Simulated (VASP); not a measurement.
# YTe (Fm-3m) in VASP: a series of runs

The runs below take YTe through single point, with r2SCAN.

All numbers are computed with VASP 6.6.1; they aren't measurements. Logs are shortened: lines on timing, memory, paths and dates and some standing lists are left out, and cuts for length are marked.

**1. The cell of the first run**

Symmetry: Fm-3m, No. 225, cubic system. Conventional cell: a = 6.080 Å, b = 6.080 Å, c = 6.080 Å, α = 90.00°, β = 90.00°, γ = 90.00°. Within 4.0 Å of Y (site symmetry m-3m) lie 6 Te at 3.04 Å. Te (site symmetry m-3m) has 6 Y at 3.04 Å within 4.0 Å.

**2. Single point, r2SCAN**

POSCAR reads:

```
YTe
1.0
    0.0000000000      3.0400000000      3.0400000000
    3.0400000000      0.0000000000      3.0400000000
    3.0400000000      3.0400000000      0.0000000000
Y Te
1 1
Direct
    0.5000000000      0.5000000000      0.5000000000
    0.0000000000      0.0000000000      0.0000000000
```

INCAR.step1 reads:

```
SYSTEM = YTe
PREC     = Accurate       ! precision mode
ENCUT    = 520            ! plane-wave cutoff, eV
ISMEAR   = 0              ! smearing method
SIGMA    = 0.1            ! smearing width, eV
LREAL    = .FALSE.        ! projectors in reciprocal space
LASPH    = .TRUE.         ! aspherical terms in the spheres
NELM     = 60             ! most SCF steps
NBANDS   = 16             ! bands
GGA      = PE             ! functional
ALGO     = Normal         ! electronic algorithm
EDIFF    = 1E-4           ! SCF threshold, eV
LWAVE    = .TRUE.         ! write WAVECAR
LCHARG   = .FALSE.        ! write CHGCAR
```

INCAR.step2 reads:

```
SYSTEM = YTe
PREC     = Accurate       ! precision mode
ENCUT    = 520            ! plane-wave cutoff, eV
EDIFF    = 1E-6           ! SCF threshold, eV
ISMEAR   = 0              ! smearing method
SIGMA    = 0.1            ! smearing width, eV
LREAL    = .FALSE.        ! projectors in reciprocal space
LASPH    = .TRUE.         ! aspherical terms in the spheres
NELM     = 60             ! most SCF steps
ALGO     = Normal         ! electronic algorithm
ISIF     = 2              ! what is computed and relaxed
LWAVE    = .FALSE.        ! write WAVECAR
LCHARG   = .TRUE.         ! write CHGCAR
METAGGA  = R2SCAN         ! meta-GGA
LMIXTAU  = .TRUE.       
LELF     = .TRUE.         ! ELF
LVHAR    = .TRUE.       
NBANDS   = 16             ! bands
ISTART   = 1
```

KPOINTS reads:

```
Automatic mesh
0
G
  6 6 6
  0 0 0
```

Potentials or basis: VASP PAW PBE potentials, release 64 (Y_sv, Te).

Command:

```sh
$ cat potpaw_PBE.64/Y_sv/POTCAR potpaw_PBE.64/Te/POTCAR > POTCAR
$ cp INCAR.step1 INCAR
$ mpirun -np 1 vasp_std > vasp.out
$ cp INCAR.step2 INCAR
$ mpirun -np 1 vasp_std > vasp.out
```

OUTCAR:

```text
SYSTEM = YTe
   PREC = Accurate
   ENCUT = 520
   EDIFF = 1E-6
   ISMEAR = 0
   LREAL = .FALSE.
   LASPH = .TRUE.
   NELM = 60
   ISIF = 2
   METAGGA = R2SCAN
   ISTART = 1

 ion  position               nearest neighbor table
   1  0.500  0.500  0.500-   2 3.04   2 3.04   2 3.04   2 3.04   2 3.04   2 3.04
   2  0.000  0.000  0.000-   1 3.04   1 3.04   1 3.04   1 3.04   1 3.04   1 3.04

  LATTYP: Found a face centered cubic cell.
 ALAT       =     6.0800000000

  Lattice vectors:

 A1 = (   0.0000000000,   3.0400000000,   3.0400000000)
 A2 = (   3.0400000000,   0.0000000000,   3.0400000000)
 A3 = (   3.0400000000,   3.0400000000,   0.0000000000)

Analysis of symmetry for initial positions (statically):
=====================================================================
 Subroutine PRICEL returns:
 Original cell was already a primitive cell.

 Routine SETGRP: Setting up the symmetry group for a
 face centered cubic supercell.

 Subroutine GETGRP returns: Found 48 space group operations
 (whereof 48 operations were pure point group operations)
 out of a pool of 48 trial point group operations.

The static configuration has the point symmetry O_h .

Analysis of symmetry for dynamics (positions and initial velocities):
=====================================================================
 Subroutine PRICEL returns:
 Original cell was already a primitive cell.

 Routine SETGRP: Setting up the symmetry group for a
 face centered cubic supercell.

 Subroutine GETGRP returns: Found 48 space group operations
 (whereof 48 operations were pure point group operations)
 out of a pool of 48 trial point group operations.

The dynamic configuration has the point symmetry O_h .

 Subroutine INISYM returns: Found 48 space group operations
 (whereof 48 operations are pure point group operations),
 and found     1 'primitive' translations

----------------------------------------------------------------------------------------

                                     Primitive cell

  volume of cell :      56.1889

  direct lattice vectors                    reciprocal lattice vectors
     0.000000000  3.040000000  3.040000000    -0.164473684  0.164473684  0.164473684
     3.040000000  0.000000000  3.040000000     0.164473684 -0.164473684  0.164473684
     3.040000000  3.040000000  0.000000000     0.164473684  0.164473684 -0.164473684

  length of vectors
     4.299209230  4.299209230  4.299209230     0.284876778  0.284876778  0.284876778

  position of ions in fractional coordinates (direct lattice)
     0.500000000  0.500000000  0.500000000
     0.000000000  0.000000000  0.000000000

  ion indices of the primitive-cell ions
   primitive index   ion index
                 1           1
                 2           2

----------------------------------------------------------------------------------------

 KPOINTS: Automatic mesh

Automatic generation of k-mesh.
 Grid dimensions read from file:
 generate k-points for:    6    6    6

 Generating k-lattice:

  Cartesian coordinates                     Fractional coordinates (reciprocal lattice)
    -0.027412281  0.027412281  0.027412281     0.166666667  0.000000000  0.000000000
     0.027412281 -0.027412281  0.027412281     0.000000000  0.166666667  0.000000000
     0.027412281  0.027412281 -0.027412281     0.000000000  0.000000000  0.166666667

  Length of vectors
     0.047479463  0.047479463  0.047479463

  Shift w.r.t. Gamma in fractional coordinates (k-lattice)
     0.000000000  0.000000000  0.000000000

 Subroutine IBZKPT returns following result:
 ===========================================

 Found     16 irreducible k-points:

 Following reciprocal coordinates:
            Coordinates               Weight
  0.000000  0.000000  0.000000      1.000000
  0.166667  0.000000  0.000000      8.000000
  0.333333  0.000000  0.000000      8.000000
  0.500000  0.000000  0.000000      4.000000
  0.166667  0.166667  0.000000      6.000000
  0.333333  0.166667  0.000000     24.000000
[... 8 lines left out ...]
 -0.333333  0.333333  0.166667     24.000000
 -0.333333  0.500000  0.166667     12.000000
   k-points           NKPTS =     16   k-points in BZ     NKDIM =     16   number of bands    NBANDS=     16
   number of dos      NEDOS =    301   number of ions     NIONS =      2
   total plane-waves  NPLWV =  32768
   dimension x,y,z NGX =    32 NGY =   32 NGZ =   32
   dimension x,y,z NGXF=    64 NGYF=   64 NGZF=   64
   ions per type =               1   1
   NGX,Y,Z   is equivalent  to a cutoff of  12.37, 12.37, 12.37 a.u.
   NGXF,Y,Z  is equivalent  to a cutoff of  24.75, 24.75, 24.75 a.u.
 SYSTEM =  YTe
   PREC   = accura    normal or accurate (medium, high low for compatibility)
   ISTART =      1    job   : 0-new  1-cont  2-samecut
   ICHARG =      0    charge: 1-file 2-atom 10-const
   ISPIN  =      1    spin polarized calculation?
   LNONCOLLINEAR =      F non collinear calculations
   LSORBIT =      F    spin-orbit coupling
   LASPH  =      T    aspherical Exc in radial PAW
   ENCUT  =  520.0 eV  38.22 Ry    6.18 a.u.   7.99  7.99  7.99*2*pi/ulx,y,z
   NELM   =     60;   NELMIN=  2; NELMDL=  0     # of ELM steps
   EDIFF  = 0.1E-05   stopping-criterion for ELM
   LREAL  =      F    real-space projection
   EDIFFG = 0.1E-04   stopping-criterion for IOM
   NSW    =      0    number of steps for IOM
   IBRION =     -1    ionic relax: 0-MD 1-quasi-New 2-CG
   NFREE  =      0    steps in history (QN), initial steepest desc. (CG)
   ISIF   =      2    stress and relaxation
   ISYM   =      2    0-nonsym 1-usesym 2-fastsym
   POTIM  = 0.5000    time-step for ionic-motion
   TEBEG  =    0.0;   TEEND  =   0.0 temperature during run
   PSTRESS=    0.0 pullay stress
   NELECT =      17.0000    total number of electrons
   NUPDOWN=      -1.0000    fix difference up-down
   EMIN   =  10.00;   EMAX   =-10.00  energy-range for DOS
   EFERMI =   0.00;   METHOD = LEGACY
   ISMEAR =     0;   SIGMA  =   0.10  broadening in eV -4-tet -1-fermi 0-gaus
   EFERMI_NEDOS =   21; number of points for ismear=-14 and -15
   IALGO  =     38    algorithm
   IMIX   =      4    mixing-type and parameters
     AMIX     =   0.40;   BMIX     =  1.00
     AMIX_MAG =   1.60;   BMIX_MAG =  1.00
  volume/ion in A,a.u.               =      28.09       189.59
  Fermi-wavevector in a.u.,A,eV,Ry     =   1.099025  2.076856 16.433877  1.207856
  Thomas-Fermi vector in A             =   2.235412
   LORBIT       =      0    0 simple, 1 ext, 2 COOP (PROOUT), +10 PAW based schemes
   METAGGA = R2SCAN    functional components
   LHFCALC =     F    Hartree Fock is set to
   AEXX    =    0.0000 exact exchange contribution
   IVDW    =     0    specifies the selected vdW correction
   LEPSILON=     F    determine dielectric tensor
   LRPA    =     F    only Hartree local field effects (RPA)
 non-spin polarized calculation
 Gauss-broadening in eV      SIGMA  =   0.10
  energy-cutoff  :      520.00
  volume of cell :       56.19
 maximum number of plane-waves:      1527
   NGX = 15   NGY = 15   NGZ = 15

 number of electron      17.0000001 magnetization

 Free energy of the ion-electron system (eV)
  ---------------------------------------------------
  ext. energy  EPLUGINS =         0.00000000
  ---------------------------------------------------
  free energy    TOTEN  =       -48.74406103 eV

  energy without entropy =      -48.73940909  energy(sigma->0) =      -48.74173506

 E-fermi :   7.3661     XC(G=0): -10.4233

 val. band max:        7.1588691160   @ k =   0.5000   0.3333   0.1667
 cond. band min:       7.3748846615   @ k =   0.1667   0.0000   0.0000
 fundamental gap:      0.2160155455
 Fermi energy:         7.3661190424

 k-point     1 :       0.0000    0.0000    0.0000
  band No.  band energies     occupation
      1     -38.2102      2.00000
      2     -17.5523      2.00000
      3     -17.5523      2.00000
      4     -17.5523      2.00000
      5      -6.7148      2.00000
      6       4.7013      2.00000
[... 8 lines left out ...]
     15      12.9044      0.00000
     16      17.7920      0.00000

 k-point     2 :       0.1667    0.0000    0.0000
  band No.  band energies     occupation
      1     -38.2083      2.00000
      2     -17.5914      2.00000
      3     -17.5537      2.00000
      4     -17.5537      2.00000
      5      -6.4575      2.00000
      6       3.2006      2.00000
[... 8 lines left out ...]
     15      13.6837      0.00000
     16      15.7014      0.00000

 k-point     3 :       0.3333    0.0000    0.0000
  band No.  band energies     occupation
      1     -38.2046      2.00000
      2     -17.6676      2.00000
      3     -17.5564      2.00000
      4     -17.5564      2.00000
      5      -5.8632      2.00000
      6       1.2967      2.00000
[... 8 lines left out ...]
     15      13.8250      0.00000
     16      13.8250      0.00000

 k-point     4 :       0.5000    0.0000    0.0000
  band No.  band energies     occupation
      1     -38.2027      2.00000
      2     -17.7048      2.00000
      3     -17.5577      2.00000
      4     -17.5577      2.00000
      5      -5.5035      2.00000
      6       0.4813      2.00000
[... 8 lines left out ...]
     15      12.9257      0.00000
     16      12.9257      0.00000
[... 172 lines left out ...]
 k-point    14 :       0.5000    0.3333    0.1667
  band No.  band energies     occupation
      1     -38.2019      2.00000
      2     -17.6540      2.00000
      3     -17.6012      2.00000
      4     -17.5728      2.00000
      5      -5.7379      2.00000
      6       1.3931      2.00000
[... 8 lines left out ...]
     15      13.3388      0.00000
     16      14.1078      0.00000

 k-point    15 :      -0.3333    0.3333    0.1667
  band No.  band energies     occupation
      1     -38.2006      2.00000
      2     -17.6588      2.00000
      3     -17.6125      2.00000
      4     -17.5817      2.00000
      5      -5.6053      2.00000
      6       1.4258      2.00000
[... 8 lines left out ...]
     15      14.1471      0.00000
     16      14.5656      0.00000

 k-point    16 :      -0.3333    0.5000    0.1667
  band No.  band energies     occupation
      1     -38.1999      2.00000
      2     -17.6471      2.00000
      3     -17.6141      2.00000
      4     -17.6014      2.00000
      5      -5.6883      2.00000
      6       1.8785      2.00000
[... 8 lines left out ...]
     15      14.4929      0.00000
     16      15.0519      0.00000

------------------------ aborting loop because EDIFF is reached ----------------------------------------

  FORCE on cell =-STRESS in cart. coord.  units (eV):
  Direction    XX          YY          ZZ          XY          YZ          ZX
  --------------------------------------------------------------------------------------
  -------------------------------------------------------------------------------------
  Total        1.0658872      1.0658872      1.0658872      0.0000000      0.0000000      0.0000000
  in kB       30.3928265     30.3928265     30.3928265      0.0000000      0.0000000      0.0000000
  external PRESSURE =      30.3928265 kB  Pullay stress =       0.0000000 kB

 VOLUME and BASIS-vectors are now :
 -----------------------------------------------------------------------------
  energy-cutoff  :      520.00
  volume of cell :       56.19
      direct lattice vectors                 reciprocal lattice vectors
     0.000000000  3.040000000  3.040000000    -0.164473684  0.164473684  0.164473684
     3.040000000  0.000000000  3.040000000     0.164473684 -0.164473684  0.164473684
     3.040000000  3.040000000  0.000000000     0.164473684  0.164473684 -0.164473684

 POSITION                                       TOTAL-FORCE (eV/Angst)
 -----------------------------------------------------------------------------------
      3.04000      3.04000      3.04000         0.000000      0.000000      0.000000
      0.00000      0.00000      0.00000        -0.000000     -0.000000     -0.000000
 -----------------------------------------------------------------------------------
    total drift:                                0.000000     -0.000000      0.000000

  FREE ENERGIE OF THE ION-ELECTRON SYSTEM (eV)
  ---------------------------------------------------
  free  energy   TOTEN  =       -48.7440610282 eV

  energy  without entropy=      -48.7394090935  energy(sigma->0) =      -48.74173506
```

It took 26 s on 1 thread of Intel Xeon 6975P-C (Granite Rapids), shared host; peak memory 0.2 GiB.

Results:

| Item | Value |
| --- | --- |
| Free energy | -48.7441 eV |
| Pressure | 3.0 GPa |
| Band gap on the k mesh | zero (an odd number of electrons rules out a gap without spin polarisation) |

Caveat: the cell stands under pressure; the PAW data sets were made with another functional, which shifts forces and pressure a little; spin-orbit coupling is left out, which moves the levels of the heavy elements.

**3. Single point, r2SCAN (25.77 Å³/atom)**

This run uses another cell than the first one, of 25.77 Å³/atom.

POSCAR reads:

```
YTe
1.0
    0.0000000000      2.9535662085      2.9535662085
    2.9535662085      0.0000000000      2.9535662085
    2.9535662085      2.9535662085      0.0000000000
Y Te
1 1
Direct
    0.5000000000      0.5000000000      0.5000000000
    0.0000000000      0.0000000000      0.0000000000
```

INCAR.step1 reads:

```
PREC = Accurate
ENCUT = 520
ISMEAR = 0
SIGMA = 0.1
LREAL = F
LASPH = T
NELM = 60
NBANDS = 16
GGA = PE
ALGO = Normal
EDIFF = 1E-4
LWAVE = T
LCHARG = F
```

INCAR.step2 reads:

```
PREC = Accurate
ENCUT = 520
EDIFF = 1E-6
ISMEAR = 0
SIGMA = 0.1
LREAL = F
LASPH = T
NELM = 60
ALGO = Normal
ISIF = 2
LWAVE = F
LCHARG = F
METAGGA = R2SCAN
LMIXTAU = T
NBANDS = 16
ISTART = 1
```

KPOINTS reads:

```
regular mesh
0
Gamma
  12 12 12
```

Potentials or basis: VASP PAW PBE potentials, release 64 (Y_sv, Te).

Command:

```sh
$ cat potpaw_PBE.64/Y_sv/POTCAR potpaw_PBE.64/Te/POTCAR > POTCAR
$ cp INCAR.step1 INCAR
$ mpirun -np 1 vasp_std > vasp.out
$ cp INCAR.step2 INCAR
$ mpirun -np 1 vasp_std > vasp.out
```

Run time: 78 s. Hardware: 1 thread of Intel Xeon 6975P-C (Granite Rapids), shared host; peak memory 0.23 GiB.

The run converged. Its results:

* Free energy: -48.5418 eV
* Pressure: 11.1 GPa
* Band gap on the k mesh: zero (an odd number of electrons rules out a gap without spin polarisation)

Levels at points of the mesh, in eV from the Fermi level:
```
           k point  band 5  band 6  band 7  band 8  band 9  band 10  band 11  band 12  band 13  band 14
(0.00, 0.00, 0.00)  -14.37   -2.50   -2.50   -2.50   -0.38    -0.38    -0.38     0.35     0.35     2.78
(0.50, 0.00, 0.00)  -12.87   -7.17   -4.81   -4.81    1.85     2.08     2.08     2.35     4.97     4.97
(0.50, 0.50, 0.00)  -13.36   -5.80   -3.78   -3.78   -2.28     1.44     2.19     3.01     3.01     4.23
```

Caveat: the cell stands under pressure; the PAW data sets were made with another functional, which shifts forces and pressure a little; spin-orbit coupling is left out, which moves the levels of the heavy elements.

(Continued in part 2 of 2.)
